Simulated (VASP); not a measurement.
# ZnPt (P4/mmm) in VASP: a series of runs

One crystal, ZnPt, is run at these levels: PBEsol; tasks: single point.

All numbers are computed with VASP 6.6.1; they aren't measurements. Logs are shortened: lines on timing, memory, paths and dates and some standing lists are left out, and cuts for length are marked.

## (1) Starting point

It takes space group P4/mmm (No. 123, tetragonal). Conventional cell: a = 2.864 Å, b = 2.864 Å, c = 3.510 Å, α = 90.00°, β = 90.00°, γ = 90.00°. Zn (site symmetry 4/mmm) is surrounded by 8 Pt at 2.68 Å and 4 Zn at 2.86 Å. Pt (site symmetry 4/mmm) has 8 Zn at 2.68 Å and 4 Pt at 2.86 Å as nearest neighbours.

## (2) Single point, PBEsol

Contents of INCAR:

```
SYSTEM = ZnPt
  PREC = Accurate
  ENCUT = 520
  EDIFF = 1E-6
  ISMEAR = -1
  SIGMA = 0.15
  LREAL = .False.
  LASPH = .True.
  NELM = 80
  ALGO = Normal
  ISIF = 2
  LWAVE = .False.
  LCHARG = .False.
  GGA = PS
  NBANDS = 18
```

Contents of KPOINTS:

```
Automatic mesh
0
Gamma
  9 9 7
  0 0 0
```

Contents of POSCAR:

```
ZnPt
1.0
    2.8640000000      0.0000000000      0.0000000000
    0.0000000000      2.8640000000      0.0000000000
    0.0000000000      0.0000000000      3.5100000000
Zn Pt
1 1
Direct
    0.5000000000      0.5000000000      0.5000000000
    0.0000000000      0.0000000000      0.0000000000
```

Potentials or basis: VASP PAW PBE potentials, release 64 (Zn, Pt).

On the command line:

```bash
$ cat potpaw_PBE.64/Zn/POTCAR potpaw_PBE.64/Pt/POTCAR > POTCAR
$ mpirun -np 1 vasp_std > vasp.out
```

OUTCAR:

```text
SYSTEM = ZnPt
   PREC = Accurate
   ENCUT = 520
   EDIFF = 1E-6
   ISMEAR = -1
   LREAL = .False.
   LASPH = .True.
   NELM = 80
   ISIF = 2
   GGA = PS

 ion  position               nearest neighbor table
   1  0.500  0.500  0.500-   2 2.68   2 2.68   2 2.68   2 2.68   2 2.68   2 2.68   2 2.68   2 2.68

   2  0.000  0.000  0.000-   1 2.68   1 2.68   1 2.68   1 2.68   1 2.68   1 2.68   1 2.68   1 2.68

  LATTYP: Found a simple tetragonal cell.
 ALAT       =     2.8640000000
 C/A-ratio  =     1.2255586592

  Lattice vectors:

 A1 = (   2.8640000000,   0.0000000000,   0.0000000000)
 A2 = (   0.0000000000,   2.8640000000,   0.0000000000)
 A3 = (   0.0000000000,   0.0000000000,   3.5100000000)

Analysis of symmetry for initial positions (statically):
=====================================================================
 Subroutine PRICEL returns:
 Original cell was already a primitive cell.

 Routine SETGRP: Setting up the symmetry group for a
 simple tetragonal supercell.

 Subroutine GETGRP returns: Found 16 space group operations
 (whereof 16 operations were pure point group operations)
 out of a pool of 16 trial point group operations.

The static configuration has the point symmetry D_4h.

Analysis of symmetry for dynamics (positions and initial velocities):
=====================================================================
 Subroutine PRICEL returns:
 Original cell was already a primitive cell.

 Routine SETGRP: Setting up the symmetry group for a
 simple tetragonal supercell.

 Subroutine GETGRP returns: Found 16 space group operations
 (whereof 16 operations were pure point group operations)
 out of a pool of 16 trial point group operations.

The dynamic configuration has the point symmetry D_4h.

 Subroutine INISYM returns: Found 16 space group operations
 (whereof 16 operations are pure point group operations),
 and found     1 'primitive' translations

----------------------------------------------------------------------------------------

                                     Primitive cell

  volume of cell :      28.7908

  direct lattice vectors                    reciprocal lattice vectors
     2.864000000  0.000000000  0.000000000     0.349162011  0.000000000  0.000000000
     0.000000000  2.864000000  0.000000000     0.000000000  0.349162011  0.000000000
     0.000000000  0.000000000  3.510000000     0.000000000  0.000000000  0.284900285

  length of vectors
     2.864000000  2.864000000  3.510000000     0.349162011  0.349162011  0.284900285

  position of ions in fractional coordinates (direct lattice)
     0.500000000  0.500000000  0.500000000
     0.000000000  0.000000000  0.000000000

  ion indices of the primitive-cell ions
   primitive index   ion index
                 1           1
                 2           2

----------------------------------------------------------------------------------------

 KPOINTS: Automatic mesh

Automatic generation of k-mesh.
 Grid dimensions read from file:
 generate k-points for:    9    9    7

 Generating k-lattice:

  Cartesian coordinates                     Fractional coordinates (reciprocal lattice)
     0.038795779  0.000000000  0.000000000     0.111111111  0.000000000  0.000000000
     0.000000000  0.038795779  0.000000000     0.000000000  0.111111111  0.000000000
     0.000000000  0.000000000  0.040700041     0.000000000  0.000000000  0.142857143

  Length of vectors
     0.038795779  0.038795779  0.040700041

  Shift w.r.t. Gamma in fractional coordinates (k-lattice)
     0.000000000  0.000000000  0.000000000

 Subroutine IBZKPT returns following result:
 ===========================================

 Found     60 irreducible k-points:

 Following reciprocal coordinates:
            Coordinates               Weight
  0.000000  0.000000  0.000000      1.000000
  0.111111  0.000000  0.000000      4.000000
  0.222222  0.000000  0.000000      4.000000
  0.333333  0.000000  0.000000      4.000000
  0.444444  0.000000  0.000000      4.000000
  0.111111  0.111111  0.000000      4.000000
[... 16 lines left out ...]
  0.333333  0.111111  0.142857     16.000000
  0.444444  0.111111  0.142857     16.000000
 [... further k-points ...]
   k-points           NKPTS =     60   k-points in BZ     NKDIM =     60   number of bands    NBANDS=     18
   number of dos      NEDOS =    301   number of ions     NIONS =      2
   total plane-waves  NPLWV =  16128
   dimension x,y,z NGX =    24 NGY =   24 NGZ =   28
   dimension x,y,z NGXF=    48 NGYF=   48 NGZF=   56
   ions per type =               1   1
   NGX,Y,Z   is equivalent  to a cutoff of  13.93, 13.93, 13.26 a.u.
   NGXF,Y,Z  is equivalent  to a cutoff of  27.86, 27.86, 26.52 a.u.
 SYSTEM =  ZnPt
   PREC   = accura    normal or accurate (medium, high low for compatibility)
   ISTART =      0    job   : 0-new  1-cont  2-samecut
   ICHARG =      2    charge: 1-file 2-atom 10-const
   ISPIN  =      1    spin polarized calculation?
   LNONCOLLINEAR =      F non collinear calculations
   LSORBIT =      F    spin-orbit coupling
   LASPH  =      T    aspherical Exc in radial PAW
   ENCUT  =  520.0 eV  38.22 Ry    6.18 a.u.   5.33  5.33  6.53*2*pi/ulx,y,z
   NELM   =     80;   NELMIN=  2; NELMDL= -5     # of ELM steps
   EDIFF  = 0.1E-05   stopping-criterion for ELM
   LREAL  =      F    real-space projection
   EDIFFG = 0.1E-04   stopping-criterion for IOM
   NSW    =      0    number of steps for IOM
   IBRION =     -1    ionic relax: 0-MD 1-quasi-New 2-CG
   NFREE  =      0    steps in history (QN), initial steepest desc. (CG)
   ISIF   =      2    stress and relaxation
   ISYM   =      2    0-nonsym 1-usesym 2-fastsym
   POTIM  = 0.5000    time-step for ionic-motion
   TEBEG  =    0.0;   TEEND  =   0.0 temperature during run
   PSTRESS=    0.0 pullay stress
   NELECT =      22.0000    total number of electrons
   NUPDOWN=      -1.0000    fix difference up-down
   EMIN   =  10.00;   EMAX   =-10.00  energy-range for DOS
   EFERMI =   0.00;   METHOD = LEGACY
   ISMEAR =    -1;   SIGMA  =   0.15  broadening in eV -4-tet -1-fermi 0-gaus
   EFERMI_NEDOS =   21; number of points for ismear=-14 and -15
   IALGO  =     38    algorithm
   IMIX   =      4    mixing-type and parameters
     AMIX     =   0.40;   BMIX     =  1.00
     AMIX_MAG =   1.60;   BMIX_MAG =  1.00
  volume/ion in A,a.u.               =      14.40        97.14
  Fermi-wavevector in a.u.,A,eV,Ry     =   1.496688  2.828331 30.478080  2.240076
  Thomas-Fermi vector in A             =   2.608673
   LORBIT       =      0    0 simple, 1 ext, 2 COOP (PROOUT), +10 PAW based schemes
   GGA     = PS    functional components
   LHFCALC =     F    Hartree Fock is set to
   AEXX    =    0.0000 exact exchange contribution
   IVDW    =     0    specifies the selected vdW correction
   LEPSILON=     F    determine dielectric tensor
   LRPA    =     F    only Hartree local field effects (RPA)
 non-spin polarized calculation
  energy-cutoff  :      520.00
  volume of cell :       28.79
 maximum number of plane-waves:       789
 NGX is ok and might be reduce to    24
   NGX = 11   NGY = 11   NGZ = 13

 number of electron      22.0000007 magnetization

 Free energy of the ion-electron system (eV)
  ---------------------------------------------------
  ext. energy  EPLUGINS =         0.00000000
  ---------------------------------------------------
  free energy    TOTEN  =        -9.67573578 eV

  energy without entropy =       -9.63871908  energy(sigma->0) =       -9.65722743

 E-fermi :   7.1862     XC(G=0): -12.9711

 val. band max:        7.1440144603   @ k =   0.3333   0.1111   0.4286
 cond. band min:       7.2867616462   @ k =   0.4444   0.4444   0.1429
 fundamental gap:      0.1427471859
 Fermi energy:         7.1861866341

 k-point     1 :       0.0000    0.0000    0.0000
  band No.  band energies     occupation
      1      -3.1933      2.00000
      2      -0.4726      2.00000
      3      -0.4212      2.00000
      4       0.3314      2.00000
      5       0.3314      2.00000
      6       0.5604      2.00000
[... 10 lines left out ...]
     17      22.7326      0.00000
     18      24.6392      0.00000

 k-point     2 :       0.1111    0.0000    0.0000
  band No.  band energies     occupation
      1      -2.9228      2.00000
      2      -0.4018      2.00000
      3      -0.3452      2.00000
      4       0.3069      2.00000
      5       0.3527      2.00000
      6       0.5365      2.00000
[... 10 lines left out ...]
     17      24.4743      0.00000
     18      24.7447      0.00000

 k-point     3 :       0.2222    0.0000    0.0000
  band No.  band energies     occupation
      1      -2.1510      2.00000
      2      -0.2605      2.00000
      3      -0.1182      2.00000
      4       0.2476      2.00000
      5       0.4076      2.00000
      6       0.4771      2.00000
[... 10 lines left out ...]
     17      23.9630      0.00000
     18      26.0206      0.00000

 k-point     4 :       0.3333    0.0000    0.0000
  band No.  band energies     occupation
      1      -1.0205      2.00000
      2      -0.0937      2.00000
      3       0.1486      2.00000
      4       0.1853      2.00000
      5       0.4112      2.00000
      6       0.4712      2.00000
[... 375 lines left out ...]
      4       0.2183      2.00000
      5       0.3566      2.00000
      6       0.4721      2.00000
[... 10 lines left out ...]
     17      24.4222      0.00000
     18      25.0693      0.00000

 k-point    23 :       0.3333    0.1111    0.1429
  band No.  band energies     occupation
      1      -0.7464      2.00000
      2      -0.0437      2.00000
      3       0.1357      2.00000
      4       0.2367      2.00000
      5       0.3432      2.00000
      6       0.5443      2.00000
[... 10 lines left out ...]
     17      23.4855      0.00000
     18      24.5797      0.00000

 k-point    24 :       0.4444    0.1111    0.1429
  band No.  band energies     occupation
      1      -0.2423      2.00000
      2      -0.0474      2.00000
      3       0.1822      2.00000
      4       0.2235      2.00000
      5       0.3808      2.00000
      6       1.2767      2.00000
[... 10 lines left out ...]
     17      21.4569      0.00000
     18      23.7015      0.00000

 [... further k-points ...]
[... 5 lines left out ...]
  --------------------------------------------------------------------------------------
  -------------------------------------------------------------------------------------
  Total       -1.0175352     -1.0175352     -0.8627149      0.0000000      0.0000000      0.0000000
  in kB      -56.6248285    -56.6248285    -48.0092279      0.0000000      0.0000000      0.0000000
  external PRESSURE =     -53.7529616 kB  Pullay stress =       0.0000000 kB

 VOLUME and BASIS-vectors are now :
 -----------------------------------------------------------------------------
  energy-cutoff  :      520.00
  volume of cell :       28.79
      direct lattice vectors                 reciprocal lattice vectors
     2.864000000  0.000000000  0.000000000     0.349162011  0.000000000  0.000000000
     0.000000000  2.864000000  0.000000000     0.000000000  0.349162011  0.000000000
     0.000000000  0.000000000  3.510000000     0.000000000  0.000000000  0.284900285

 POSITION                                       TOTAL-FORCE (eV/Angst)
 -----------------------------------------------------------------------------------
      1.43200      1.43200      1.75500         0.000000      0.000000      0.000000
      0.00000      0.00000      0.00000         0.000000      0.000000      0.000000
 -----------------------------------------------------------------------------------
    total drift:                                0.000000      0.000000     -0.000000

  FREE ENERGIE OF THE ION-ELECTRON SYSTEM (eV)
  ---------------------------------------------------
  free  energy   TOTEN  =        -9.6757357800 eV

  energy  without entropy=       -9.6387190821  energy(sigma->0) =       -9.65722743
```

Run time: 37 s. Hardware: 1 thread of Intel Xeon 6975P-C, shared host; peak memory 0.17 GiB.

Results:

```yaml
Free_energy: -9.6757 eV
Pressure: -5.4 GPa
Band_gap_on_the_k_mesh: none (metal or under the smearing width)
```

Stress tensor (GPa, compression positive):
```
-5.66  0.00  0.00
 0.00 -5.66  0.00
 0.00  0.00 -4.80
```

Caveat: the PAW data sets were made with another functional, which shifts forces and pressure a little. Spin-orbit coupling is left out, which matters for the levels of Pt.

## (3) Single point, PBEsol

Contents of INCAR:

```
ALGO = Normal
EDIFF = 1E-7
ENCUT = 520
GGA = PS
ISIF = 2
ISMEAR = -1
LASPH = True
LCHARG = False
LREAL = False
LWAVE = False
NBANDS = 18
NELM = 60
PREC = Accurate
SIGMA = 0.15
```

Contents of KPOINTS:

```
k-points
0
Gamma
  9 9 7
```

POSCAR is that of step 2.

Potentials or basis: VASP PAW PBE potentials, release 64 (Zn, Pt).

On the command line:

```bash
$ cat potpaw_PBE.64/Zn/POTCAR potpaw_PBE.64/Pt/POTCAR > POTCAR
$ mpirun -np 1 vasp_std > vasp.out
```

OUTCAR:

```text
EDIFF = 1E-7
   ENCUT = 520
   GGA = PS
   ISIF = 2
   ISMEAR = -1
   LASPH = True
   LREAL = False
   NELM = 60
   PREC = Accurate

 ion  position               nearest neighbor table
   1  0.500  0.500  0.500-   2 2.68   2 2.68   2 2.68   2 2.68   2 2.68   2 2.68   2 2.68   2 2.68

   2  0.000  0.000  0.000-   1 2.68   1 2.68   1 2.68   1 2.68   1 2.68   1 2.68   1 2.68   1 2.68

  LATTYP: Found a simple tetragonal cell.
 ALAT       =     2.8640000000
 C/A-ratio  =     1.2255586592

  Lattice vectors:

 A1 = (   2.8640000000,   0.0000000000,   0.0000000000)
 A2 = (   0.0000000000,   2.8640000000,   0.0000000000)
 A3 = (   0.0000000000,   0.0000000000,   3.5100000000)

Analysis of symmetry for initial positions (statically):
=====================================================================
 Subroutine PRICEL returns:
 Original cell was already a primitive cell.

 Routine SETGRP: Setting up the symmetry group for a
 simple tetragonal supercell.

 Subroutine GETGRP returns: Found 16 space group operations
 (whereof 16 operations were pure point group operations)
 out of a pool of 16 trial point group operations.
[... 161 lines left out ...]

  energy without entropy =       -9.63871406  energy(sigma->0) =       -9.65722493

 E-fermi :   7.1860     XC(G=0): -12.9712

 val. band max:        7.1436032358   @ k =   0.3333   0.1111   0.4286
 cond. band min:       7.2866631634   @ k =   0.4444   0.4444   0.1429
 fundamental gap:      0.1430599277
 Fermi energy:         7.1859706455

 k-point     1 :       0.0000    0.0000    0.0000
  band No.  band energies     occupation
      1      -3.1933      2.00000
      2      -0.4733      2.00000
      3      -0.4220      2.00000
      4       0.3305      2.00000
      5       0.3305      2.00000
      6       0.5595      2.00000
[... 481 lines left out ...]
      5       0.3799      2.00000
      6       1.2764      2.00000
[... 10 lines left out ...]
     17      21.4569      0.00000
     18      23.7014      0.00000

 [... further k-points ...]

------------------------ aborting loop because EDIFF is reached ----------------------------------------

  FORCE on cell =-STRESS in cart. coord.  units (eV):
  Direction    XX          YY          ZZ          XY          YZ          ZX
  --------------------------------------------------------------------------------------
  -------------------------------------------------------------------------------------
  Total       -0.9989237     -0.9989237     -0.8479463      0.0000000     -0.0000000      0.0000000
  in kB      -55.5891141    -55.5891141    -47.1873742      0.0000000     -0.0000000      0.0000000
  external PRESSURE =     -52.7885342 kB  Pullay stress =       0.0000000 kB

 VOLUME and BASIS-vectors are now :
 -----------------------------------------------------------------------------
  energy-cutoff  :      520.00
  volume of cell :       28.79
      direct lattice vectors                 reciprocal lattice vectors
     2.864000000  0.000000000  0.000000000     0.349162011  0.000000000  0.000000000
     0.000000000  2.864000000  0.000000000     0.000000000  0.349162011  0.000000000
     0.000000000  0.000000000  3.510000000     0.000000000  0.000000000  0.284900285

 POSITION                                       TOTAL-FORCE (eV/Angst)
 -----------------------------------------------------------------------------------
      1.43200      1.43200      1.75500         0.000000      0.000000      0.000000
      0.00000      0.00000      0.00000         0.000000      0.000000      0.000000
 -----------------------------------------------------------------------------------
    total drift:                                0.000000      0.000000     -0.000000

  FREE ENERGIE OF THE ION-ELECTRON SYSTEM (eV)
  ---------------------------------------------------
  free  energy   TOTEN  =        -9.6757358014 eV

  energy  without entropy=       -9.6387140598  energy(sigma->0) =       -9.65722493
```

OSZICAR:

```text
N       E                     dE             d eps       ncg     rms          rms(c)
DAV:   1     0.119573123797E+03    0.11957E+03   -0.11169E+04  2256   0.165E+03
DAV:   2    -0.456429295325E+01   -0.12414E+03   -0.11757E+03  2188   0.306E+02
DAV:   3    -0.100952702658E+02   -0.55310E+01   -0.54809E+01  2408   0.675E+01
DAV:   4    -0.101487147140E+02   -0.53444E-01   -0.53420E-01  2408   0.580E+00
DAV:   5    -0.101494050876E+02   -0.69037E-03   -0.69036E-03  2336   0.718E-01    0.102E+01
DAV:   6    -0.972412680315E+01    0.42528E+00   -0.11146E+00  2446   0.192E+01    0.527E+00
DAV:   7    -0.968588262175E+01    0.38244E-01   -0.46322E-02  3018   0.302E+00    0.240E+00
DAV:   8    -0.967589840049E+01    0.99842E-02   -0.12194E-02  2384   0.112E+00    0.193E-01
DAV:   9    -0.967575753198E+01    0.14087E-03   -0.48657E-04  2628   0.570E-01    0.829E-02
DAV:  10    -0.967573579383E+01    0.21738E-04   -0.13156E-04  2316   0.895E-02    0.207E-02
DAV:  11    -0.967573578000E+01    0.13832E-07   -0.82589E-06  2486   0.295E-02    0.447E-03
DAV:  12    -0.967573580138E+01   -0.21378E-07   -0.57209E-07  2656   0.138E-02
   1 F= -.96757358E+01 E0= -.96572249E+01  d E =-.370217E-01
```

stdout:

```text
POSCAR found type information on POSCAR ZnPt
 POSCAR found :  2 types and       2 ions
 scaLAPACK will be used
 -----------------------------------------------------------------------------
|                                                                             |
|                                                                             |
|     You enforced a specific xc type in the INCAR file but a different       |
|     I HOPE YOU KNOW WHAT YOU ARE DOING!                                     |
|                                                                             |
 -----------------------------------------------------------------------------

 LDA part: xc-table for (Slater+PW92), standard interpolation
 POSCAR, INCAR and KPOINTS ok, starting setup
 FFT: planning ... GRIDC
 FFT: planning ... GRID_SOFT
 FFT: planning ... GRID
 WAVECAR not read
 entering main loop
```

Run time: 43 s. Hardware: 1 thread of Intel Xeon 6975P-C, shared host; peak memory 0.17 GiB.

What came out:

```yaml
Free_energy: -9.6757 eV
Pressure: -5.3 GPa
Band_gap_on_the_k_mesh: none (metal or under the smearing width)
```

Stress tensor (GPa, compression positive):
```
-5.56  0.00  0.00
 0.00 -5.56  0.00
 0.00  0.00 -4.72
```

Levels at points of the mesh, in eV from the Fermi level:
```
           k point  band 9  band 10  band 11  band 12  band 13  band 14
(0.00, 0.00, 0.00)   -1.47    -1.47    -0.91     2.45     8.38     8.38
```

Caveat: the PAW data sets were made with another functional, which shifts forces and pressure a little.
